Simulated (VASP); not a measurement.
# Zr3Au (Pm-3n) in VASP: a series of runs, part 2 of 2

VASP 6.6.1. The steps go on from the part before.

**4. Relaxation of cell and atoms, r2SCAN**

This run uses another cell than the first one, of 20.64 Å³/atom.

File POSCAR:

```
Zr3Au
1.0
    5.4860000000      0.0000000000      0.0000000000
    0.0000000000      5.4860000000      0.0000000000
    0.0000000000      0.0000000000      5.4860000000
Zr Au
6 2
Direct
    0.2500000000      0.0000000000      0.5000000000
    0.5000000000      0.7500000000      0.0000000000
    0.7500000000      0.0000000000      0.5000000000
    0.5000000000      0.2500000000      0.0000000000
    0.0000000000      0.5000000000      0.7500000000
    0.0000000000      0.5000000000      0.2500000000
    0.0000000000      0.0000000000      0.0000000000
    0.5000000000      0.5000000000      0.5000000000
```

File INCAR.step1:

```
ALGO = Normal
EDIFF = 1E-4
ENCUT = 600
GGA = PE
ISMEAR = -1
KPAR = 4
LASPH = True
LCHARG = False
LREAL = False
LWAVE = True
NELM = 60
PREC = Accurate
SIGMA = 0.1
```

File INCAR.step2:

```
ALGO = Normal
EDIFF = 1E-6
EDIFFG = -0.01
ENCUT = 600
IBRION = 2
ISIF = 3
ISMEAR = -1
ISTART = 1
KPAR = 4
LASPH = True
LCHARG = False
LMIXTAU = True
LREAL = False
LWAVE = False
METAGGA = R2SCAN
NELM = 60
NSW = 80
PREC = Accurate
SIGMA = 0.1
```

File KPOINTS:

```
k-points
0
Gamma
  6 6 6
```

Potentials or basis: VASP PAW PBE potentials, release 64 (Zr_sv, Au).

Started as:

```bash
> cat potpaw_PBE.64/Zr_sv/POTCAR potpaw_PBE.64/Au/POTCAR > POTCAR
> cp INCAR.step1 INCAR
> mpirun -np 4 vasp_std > vasp.out
> cp INCAR.step2 INCAR
> mpirun -np 4 vasp_std > vasp.out
```

OUTCAR:

```text
EDIFF = 1E-6
   EDIFFG = -0.01
   ENCUT = 600
   IBRION = 2
   ISIF = 3
   ISMEAR = -1
   ISTART = 1
   LASPH = True
   LREAL = False
   METAGGA = R2SCAN
   NELM = 60
   NSW = 80
   PREC = Accurate

 ion  position               nearest neighbor table
   1  0.250  0.000  0.500-   3 2.74   3 2.74   8 3.07   7 3.07   8 3.07   7 3.07   4 3.36   2 3.36
                             4 3.36   5 3.36   5 3.36   6 3.36   6 3.36   2 3.36
   2  0.500  0.750  0.000-   4 2.74   4 2.74   8 3.07   8 3.07   7 3.07   7 3.07   1 3.36   1 3.36
                             3 3.36   5 3.36   6 3.36   5 3.36   6 3.36   3 3.36
   3  0.750  0.000  0.500-   1 2.74   1 2.74   8 3.07   7 3.07   8 3.07   7 3.07   4 3.36   2 3.36
                             4 3.36   5 3.36   5 3.36   6 3.36   6 3.36   2 3.36
   4  0.500  0.250  0.000-   2 2.74   2 2.74   8 3.07   8 3.07   7 3.07   7 3.07   3 3.36   1 3.36
                             3 3.36   5 3.36   6 3.36   5 3.36   6 3.36   1 3.36
   5  0.000  0.500  0.750-   6 2.74   6 2.74   8 3.07   7 3.07   7 3.07   8 3.07   3 3.36   4 3.36
                             1 3.36   3 3.36   1 3.36   2 3.36   4 3.36   2 3.36
   6  0.000  0.500  0.250-   5 2.74   5 2.74   8 3.07   7 3.07   7 3.07   8 3.07   3 3.36   4 3.36
                             1 3.36   3 3.36   1 3.36   2 3.36   4 3.36   2 3.36
   7  0.000  0.000  0.000-   1 3.07   2 3.07   3 3.07   4 3.07   5 3.07   6 3.07   1 3.07   3 3.07
                             5 3.07   6 3.07   2 3.07   4 3.07
   8  0.500  0.500  0.500-   1 3.07   2 3.07   3 3.07   4 3.07   5 3.07   6 3.07   2 3.07   4 3.07
                             1 3.07   3 3.07   5 3.07   6 3.07

  LATTYP: Found a simple cubic cell.
 ALAT       =     5.4860000000

  Lattice vectors:

 A1 = (   5.4860000000,   0.0000000000,   0.0000000000)
 A2 = (   0.0000000000,   5.4860000000,   0.0000000000)
 A3 = (   0.0000000000,   0.0000000000,   5.4860000000)
[... 184 lines left out ...]

  energy without entropy =     -240.63997646  energy(sigma->0) =     -240.75600247

------------------------ aborting loop because EDIFF is reached ----------------------------------------

  FORCE on cell =-STRESS in cart. coord.  units (eV):
  Direction    XX          YY          ZZ          XY          YZ          ZX
  --------------------------------------------------------------------------------------
  -------------------------------------------------------------------------------------
  Total        1.6357136      1.6357136      1.6357136      0.0000000     -0.0000000      0.0000000
  in kB       15.8726864     15.8726864     15.8726864      0.0000000     -0.0000000      0.0000000
  external PRESSURE =      15.8726864 kB  Pullay stress =       0.0000000 kB
[... 71 lines left out ...]
--------------------------------------- Ionic step        3  -------------------------------------------

 number of electron      94.0000001 magnetization

 Free energy of the ion-electron system (eV)
  ---------------------------------------------------
  ext. energy  EPLUGINS =         0.00000000
  ---------------------------------------------------
  free energy    TOTEN  =      -240.88224626 eV

  energy without entropy =     -240.64696975  energy(sigma->0) =     -240.76460800

 E-fermi :   9.3367     XC(G=0): -12.5337

 val. band max:        9.3286581838   @ k =   0.5000   0.3333   0.3333
 cond. band min:       9.3425562250   @ k =   0.5000   0.0000   0.0000
 fundamental gap:      0.0138980411
 Fermi energy:         9.3366722814

 k-point     1 :       0.0000    0.0000    0.0000
  band No.  band energies     occupation
      1     -40.9670      2.00000
      2     -40.8850      2.00000
      3     -40.8850      2.00000
      4     -40.6487      2.00000
      5     -40.6487      2.00000
      6     -40.6487      2.00000
[... 1204 lines left out ...]
  FREE ENERGIE OF THE ION-ELECTRON SYSTEM (eV)
  ---------------------------------------------------
  free  energy   TOTEN  =      -240.8822462569 eV

  energy  without entropy=     -240.6469697517  energy(sigma->0) =     -240.76460800

 reached required accuracy - stopping structural energy minimisation
```

OUTCAR.step1:

```text
EDIFF = 1E-4
   ENCUT = 600
   GGA = PE
   ISMEAR = -1
   LASPH = True
   LREAL = False
[... 1426 lines left out ...]
      0.00000      2.74300      1.37150         0.000000     -0.000000      0.000000
      0.00000      0.00000      0.00000         0.000000      0.000000      0.000000
      2.74300      2.74300      2.74300         0.000000      0.000000      0.000000
 -----------------------------------------------------------------------------------
    total drift:                                0.000000     -0.000000      0.000000

  FREE ENERGIE OF THE ION-ELECTRON SYSTEM (eV)
  ---------------------------------------------------
  free  energy   TOTEN  =       -60.5556791214 eV

  energy  without entropy=      -60.2894867909  energy(sigma->0) =      -60.42258296
```

OSZICAR.step1:

```text
N       E                     dE             d eps       ncg     rms          rms(c)
DAV:   1     0.106044103647E+04    0.10604E+04   -0.53762E+04  2248   0.187E+03
DAV:   2     0.285173896276E+02   -0.10319E+04   -0.10062E+04  2440   0.513E+02
DAV:   3    -0.568057733097E+02   -0.85323E+02   -0.81499E+02  3560   0.111E+02
DAV:   4    -0.646482831567E+02   -0.78425E+01   -0.77661E+01  3328   0.290E+01
DAV:   5    -0.651770392145E+02   -0.52876E+00   -0.52841E+00  3216   0.622E+00    0.318E+01
DAV:   6    -0.615855740939E+02    0.35915E+01   -0.25067E+01  2544   0.211E+01    0.144E+01
DAV:   7    -0.606740923887E+02    0.91148E+00   -0.53276E+00  2760   0.980E+00    0.582E+00
DAV:   8    -0.605614726805E+02    0.11262E+00   -0.68487E-01  2928   0.369E+00    0.132E+00
DAV:   9    -0.605536470210E+02    0.78257E-02   -0.87275E-02  2768   0.131E+00    0.959E-01
DAV:  10    -0.605557564645E+02   -0.21094E-02   -0.14922E-02  2720   0.739E-01    0.143E-01
DAV:  11    -0.605556487258E+02    0.10774E-03   -0.10785E-03  2544   0.135E-01    0.389E-02
DAV:  12    -0.605556791214E+02   -0.30396E-04   -0.61617E-05  1592   0.424E-02
   1 F= -.60555679E+02 E0= -.60422583E+02  d E =-.266192E+00
```

Run time: 10 min. Hardware: 4 MPI ranks of Intel Xeon Platinum 8259CL at 2.50GHz (Skylake/Cascade Lake), shared host; peak memory 0.48 GiB.

Results:

```yaml
Free_energy: -240.8822 eV
Relaxed_volume: 20.90 Å³/atom
Relaxed_cell: a = 5.509 Å, b = 5.509 Å, c = 5.509 Å, α = 90.00°, β = 90.00°, γ = 90.00°
Space_group_after_relaxing_to_0.1_Å: Pm-3n (No. 223)
Energy_gained_by_relaxing: 1.3 meV/atom
Ionic_steps: 3
Pressure_after_relaxing: 0.0 GPa
Band_gap_on_the_k_mesh: zero (bands 47 and 48 overlap by 1.05 eV)
```

Step by step:
| step | energy change (eV) | largest force (eV/Å) | pressure (GPa) | volume (Å³) |
| --- | --- | --- | --- | --- |
| 1 | 0.0000 | 0.0000 | 1.59 | 165.11 |
| 2 | 0.0080 | 0.0000 | -2.02 | 170.04 |
| 3 | -0.0102 | 0.0000 | -0.01 | 167.20 |

Final structure:
```yaml
crystal:
  lattice:
    - [5.50909, 0.00000, 0.00000]
    - [0.00000, 5.50909, 0.00000]
    - [0.00000, 0.00000, 5.50909]
  atoms:
    - { symbol: Zr, position: [0.25000, 0.00000, 0.50000] }
    - { symbol: Zr, position: [0.50000, 0.75000, 0.00000] }
    - { symbol: Zr, position: [0.75000, 0.00000, 0.50000] }
    - { symbol: Zr, position: [0.50000, 0.25000, 0.00000] }
    - { symbol: Zr, position: [0.00000, 0.50000, 0.75000] }
    - { symbol: Zr, position: [0.00000, 0.50000, 0.25000] }
    - { symbol: Au, position: [0.00000, 0.00000, 0.00000] }
    - { symbol: Au, position: [0.50000, 0.50000, 0.50000] }
```

Caveat: the PAW data sets were made with another functional, which shifts forces and pressure a little; spin-orbit coupling is left out, which moves the levels of the heavy elements.

**5. Relaxation of the atoms, r2SCAN**

This run uses another cell than the first one, of 19.65 Å³/atom.

POSCAR, as its differences from that of step 4:

```diff
@@ -2,5 +2,5 @@
 1.0
-    5.4860000000      0.0000000000      0.0000000000
-    0.0000000000      5.4860000000      0.0000000000
-    0.0000000000      0.0000000000      5.4860000000
+    5.3966149400      0.0000000000      0.0000000000
+    0.0000000000      5.3966149400      0.0000000000
+    0.0000000000      0.0000000000      5.3966149400
 Zr Au
```

File INCAR.step1:

```
ALGO = Normal ; EDIFF = 1E-4
ENCUT = 520 ; GGA = PE
ISMEAR = -1 ; KPAR = 4
LASPH = True ; LCHARG = False
LREAL = False ; LWAVE = True
NELM = 100 ; PREC = Accurate
SIGMA = 0.1
```

File INCAR.step2:

```
ALGO = Normal ; EDIFF = 1E-6
EDIFFG = -0.01 ; ENCUT = 520
IBRION = 2 ; ISIF = 2
ISMEAR = -1 ; ISTART = 1
KPAR = 4 ; LASPH = True
LCHARG = False ; LMIXTAU = True
LREAL = False ; LWAVE = False
METAGGA = R2SCAN ; NELM = 100
NSW = 50 ; PREC = Accurate
SIGMA = 0.1
```

KPOINTS is that of step 4.

Started as:

```bash
> cat potpaw_PBE.64/Zr_sv/POTCAR potpaw_PBE.64/Au/POTCAR > POTCAR
> cp INCAR.step1 INCAR
> mpirun -np 4 vasp_std > vasp.out
> cp INCAR.step2 INCAR
> mpirun -np 4 vasp_std > vasp.out
```

Wall time 2.5 min (4 MPI ranks of Intel Xeon Platinum 8259CL at 2.50GHz (Skylake/Cascade Lake), shared host); peak memory 0.35 GiB.

It converged, with:

| Quantity | Value |
| --- | --- |
| Free energy | -240.6339 eV |
| Pressure after relaxing | 8.7 GPa |
| Band gap on the k mesh | zero (bands 47 and 48 overlap by 1.00 eV) |

Final structure:
```yaml
crystal:
  lattice:
    - [5.39661, 0.00000, 0.00000]
    - [0.00000, 5.39661, 0.00000]
    - [0.00000, 0.00000, 5.39661]
  atoms:
    - { symbol: Zr, position: [0.25000, 0.00000, 0.50000] }
    - { symbol: Zr, position: [0.50000, 0.75000, 0.00000] }
    - { symbol: Zr, position: [0.75000, 0.00000, 0.50000] }
    - { symbol: Zr, position: [0.50000, 0.25000, 0.00000] }
    - { symbol: Zr, position: [0.00000, 0.50000, 0.75000] }
    - { symbol: Zr, position: [0.00000, 0.50000, 0.25000] }
    - { symbol: Au, position: [0.00000, 0.00000, 0.00000] }
    - { symbol: Au, position: [0.50000, 0.50000, 0.50000] }
```

Levels at points of the mesh, in eV from the Fermi level:
```
           k point  band 45  band 46  band 47  band 48  band 49  band 50
(0.00, 0.00, 0.00)    -1.23    -0.68    -0.68    -0.68    -0.60     1.06
(0.50, 0.00, 0.00)     0.06     0.06     0.19     0.19     0.53     0.53
(0.50, 0.50, 0.00)    -0.63    -0.63    -0.09     0.11     1.13     1.13
(0.50, 0.50, 0.50)    -0.30    -0.30    -0.30    -0.30     1.82     1.82
```

Caveat: the relaxation stopped at its first step, so nothing moved; the PAW data sets were made with another functional, which shifts forces and pressure a little; spin-orbit coupling is left out, which moves the levels of the heavy elements.

**6. Relaxation of the atoms, r2SCAN**

This run uses another cell than the first one, of 20.06 Å³/atom.

POSCAR, as its differences from that of step 5:

```diff
@@ -2,5 +2,5 @@
 1.0
-    5.3966149400      0.0000000000      0.0000000000
-    0.0000000000      5.3966149400      0.0000000000
-    0.0000000000      0.0000000000      5.3966149400
+    5.4346205200      0.0000000000      0.0000000000
+    0.0000000000      5.4346205200      0.0000000000
+    0.0000000000      0.0000000000      5.4346205200
 Zr Au
```

File INCAR.step1:

```
SYSTEM = Zr3Au
PREC     = Accurate       ! precision mode
ENCUT    = 520            ! plane-wave cutoff, eV
ISMEAR   = -1             ! smearing method
SIGMA    = 0.1            ! smearing width, eV
LREAL    = .FALSE.        ! projectors in reciprocal space
LASPH    = .TRUE.         ! aspherical terms in the spheres
NELM     = 100            ! most SCF steps
GGA      = PE             ! functional
ALGO     = Normal         ! electronic algorithm
EDIFF    = 1E-4           ! SCF threshold, eV
LWAVE    = .TRUE.         ! write WAVECAR
LCHARG   = .FALSE.        ! write CHGCAR
KPAR     = 4
```

File INCAR.step2:

```
SYSTEM = Zr3Au
PREC     = Accurate       ! precision mode
ENCUT    = 520            ! plane-wave cutoff, eV
EDIFF    = 1E-6           ! SCF threshold, eV
ISMEAR   = -1             ! smearing method
SIGMA    = 0.1            ! smearing width, eV
LREAL    = .FALSE.        ! projectors in reciprocal space
LASPH    = .TRUE.         ! aspherical terms in the spheres
NELM     = 100            ! most SCF steps
ALGO     = Normal         ! electronic algorithm
ISIF     = 2              ! what is computed and relaxed
LWAVE    = .FALSE.        ! write WAVECAR
LCHARG   = .FALSE.        ! write CHGCAR
METAGGA  = R2SCAN         ! meta-GGA
LMIXTAU  = .TRUE.       
IBRION   = 2              ! ionic algorithm
NSW      = 50             ! ionic steps
EDIFFG   = -0.01          ! ionic threshold
ISTART   = 1            
KPAR     = 4
```

File KPOINTS:

```
regular mesh
0
G
  6 6 6
  0 0 0
```

Potentials or basis: VASP PAW PBE potentials, release 64 (Zr_sv, Au).

Started as:

```bash
> cat potpaw_PBE.64/Zr_sv/POTCAR potpaw_PBE.64/Au/POTCAR > POTCAR
> cp INCAR.step1 INCAR
> mpirun -np 4 vasp_std > vasp.out
> cp INCAR.step2 INCAR
> mpirun -np 4 vasp_std > vasp.out
```

OUTCAR:

```text
SYSTEM = Zr3Au
   PREC = Accurate
   ENCUT = 520
   EDIFF = 1E-6
   ISMEAR = -1
   LREAL = .FALSE.
   LASPH = .TRUE.
   NELM = 100
   ISIF = 2
   METAGGA = R2SCAN
   IBRION = 2
   NSW = 50
   EDIFFG = -0.01
   ISTART = 1

 ion  position               nearest neighbor table
   1  0.250  0.000  0.500-   3 2.72   3 2.72   8 3.04   7 3.04   8 3.04   7 3.04   4 3.33   2 3.33
                             4 3.33   5 3.33   5 3.33   6 3.33   6 3.33   2 3.33
   2  0.500  0.750  0.000-   4 2.72   4 2.72   8 3.04   8 3.04   7 3.04   7 3.04   1 3.33   1 3.33
                             3 3.33   5 3.33   6 3.33   5 3.33   6 3.33   3 3.33
   3  0.750  0.000  0.500-   1 2.72   1 2.72   8 3.04   7 3.04   8 3.04   7 3.04   4 3.33   2 3.33
[... 1399 lines left out ...]
  external PRESSURE =      54.5905843 kB  Pullay stress =       0.0000000 kB

 VOLUME and BASIS-vectors are now :
 -----------------------------------------------------------------------------
  energy-cutoff  :      520.00
  volume of cell :      160.51
      direct lattice vectors                 reciprocal lattice vectors
     5.434620520  0.000000000  0.000000000     0.184005488  0.000000000  0.000000000
     0.000000000  5.434620520  0.000000000     0.000000000  0.184005488  0.000000000
     0.000000000  0.000000000  5.434620520     0.000000000  0.000000000  0.184005488

 POSITION                                       TOTAL-FORCE (eV/Angst)
 -----------------------------------------------------------------------------------
      1.35866      0.00000      2.71731        -0.000000     -0.000000      0.000000
      2.71731      4.07597      0.00000        -0.000000      0.000000      0.000000
      4.07597      0.00000      2.71731         0.000000     -0.000000     -0.000000
      2.71731      1.35866      0.00000        -0.000000     -0.000000     -0.000000
      0.00000      2.71731      4.07597        -0.000000     -0.000000     -0.000000
      0.00000      2.71731      1.35866         0.000000      0.000000      0.000000
      0.00000      0.00000      0.00000         0.000000      0.000000      0.000000
      2.71731      2.71731      2.71731         0.000000      0.000000      0.000000
 -----------------------------------------------------------------------------------
    total drift:                                0.000000     -0.000000      0.000000

  FREE ENERGIE OF THE ION-ELECTRON SYSTEM (eV)
  ---------------------------------------------------
  free  energy   TOTEN  =      -240.7816342191 eV

  energy  without entropy=     -240.5563793526  energy(sigma->0) =     -240.66900679

 reached required accuracy - stopping structural energy minimisation
```

OSZICAR.step1:

```text
N       E                     dE             d eps       ncg     rms          rms(c)
DAV:   1     0.991509755197E+03    0.99151E+03   -0.49790E+04  2248   0.169E+03
DAV:   2     0.237823789088E+02   -0.96773E+03   -0.94301E+03  2440   0.488E+02
DAV:   3    -0.571350978237E+02   -0.80917E+02   -0.77377E+02  3520   0.106E+02
DAV:   4    -0.646152641109E+02   -0.74802E+01   -0.74226E+01  3304   0.281E+01
DAV:   5    -0.651011613268E+02   -0.48590E+00   -0.48567E+00  3184   0.601E+00    0.335E+01
DAV:   6    -0.614863895897E+02    0.36148E+01   -0.26462E+01  2504   0.215E+01    0.154E+01
DAV:   7    -0.605503021568E+02    0.93609E+00   -0.56692E+00  2752   0.101E+01    0.632E+00
DAV:   8    -0.604366493032E+02    0.11365E+00   -0.67461E-01  2880   0.372E+00    0.132E+00
DAV:   9    -0.604276234076E+02    0.90259E-02   -0.87335E-02  2808   0.131E+00    0.934E-01
DAV:  10    -0.604298968846E+02   -0.22735E-02   -0.14763E-02  2768   0.732E-01    0.141E-01
DAV:  11    -0.604297686573E+02    0.12823E-03   -0.80293E-04  2472   0.130E-01    0.366E-02
DAV:  12    -0.604297956606E+02   -0.27003E-04   -0.47085E-05  1552   0.372E-02
   1 F= -.60429796E+02 E0= -.60300885E+02  d E =-.257821E+00
```

Run time: 2.4 min. Hardware: 4 MPI ranks of Intel Xeon Platinum 8259CL at 2.50GHz (Skylake/Cascade Lake), shared host; peak memory 0.35 GiB.

What came out:

```yaml
Free_energy: -240.7816 eV
Pressure_after_relaxing: 5.5 GPa
Band_gap_on_the_k_mesh: zero (bands 47 and 48 overlap by 1.02 eV)
```

Final structure:
```yaml
crystal:
  lattice:
    - [5.43462, 0.00000, 0.00000]
    - [0.00000, 5.43462, 0.00000]
    - [0.00000, 0.00000, 5.43462]
  atoms:
    - { symbol: Zr, position: [0.25000, 0.00000, 0.50000] }
    - { symbol: Zr, position: [0.50000, 0.75000, 0.00000] }
    - { symbol: Zr, position: [0.75000, 0.00000, 0.50000] }
    - { symbol: Zr, position: [0.50000, 0.25000, 0.00000] }
    - { symbol: Zr, position: [0.00000, 0.50000, 0.75000] }
    - { symbol: Zr, position: [0.00000, 0.50000, 0.25000] }
    - { symbol: Au, position: [0.00000, 0.00000, 0.00000] }
    - { symbol: Au, position: [0.50000, 0.50000, 0.50000] }
```

Levels at points of the mesh, in eV from the Fermi level:
```
           k point  band 45  band 46  band 47  band 48  band 49  band 50
(0.00, 0.00, 0.00)    -1.23    -0.71    -0.71    -0.71    -0.54     1.04
(0.50, 0.00, 0.00)     0.04     0.04     0.17     0.17     0.54     0.54
(0.50, 0.50, 0.00)    -0.62    -0.62    -0.10     0.11     1.15     1.15
(0.50, 0.50, 0.50)    -0.29    -0.29    -0.29    -0.29     1.76     1.76
```

Caveat: the relaxation stopped at its first step, so nothing moved; the PAW data sets were made with another functional, which shifts forces and pressure a little; spin-orbit coupling is left out, which moves the levels of the heavy elements.

**7. Overview**

| task | cell | cutoff (eV) | gap on the mesh (eV) | pressure (GPa) |
| --- | --- | --- | --- | --- |
| single point | a = 5.582 Å, 8 atoms | 520 | none | -4.5 |
| single point | a = 5.617 Å, 8 atoms | 520 | none | -6.4 |
| relaxation of cell and atoms | relaxed from a = 5.486 Å, 8 atoms | 600 | none | 0.0 |
| relaxation of the atoms | atoms relaxed from a = 5.397 Å, 8 atoms | 520 | none | 8.7 |
| relaxation of the atoms | atoms relaxed from a = 5.435 Å, 8 atoms | 520 | none | 5.5 |

Alike in all rows: level r2SCAN; potentials or basis VASP PAW PBE potentials, release 64 (Zr_sv, Au); no spin polarisation; k mesh 6 × 6 × 6; smearing fermi-dirac 0.1 eV.

Caveats: the PAW data sets were made with another functional, which shifts forces and pressure a little; spin-orbit coupling is left out, which moves the levels of the heavy elements; the cell stands under tension (at least some runs); the relaxation stopped at its first step, so nothing moved (at least some runs).

Total energies depend on the potentials used, so only differences within one code and one set of settings carry meaning.

The gap in the log of VASP goes by the Fermi energy; the results here count the filled bands.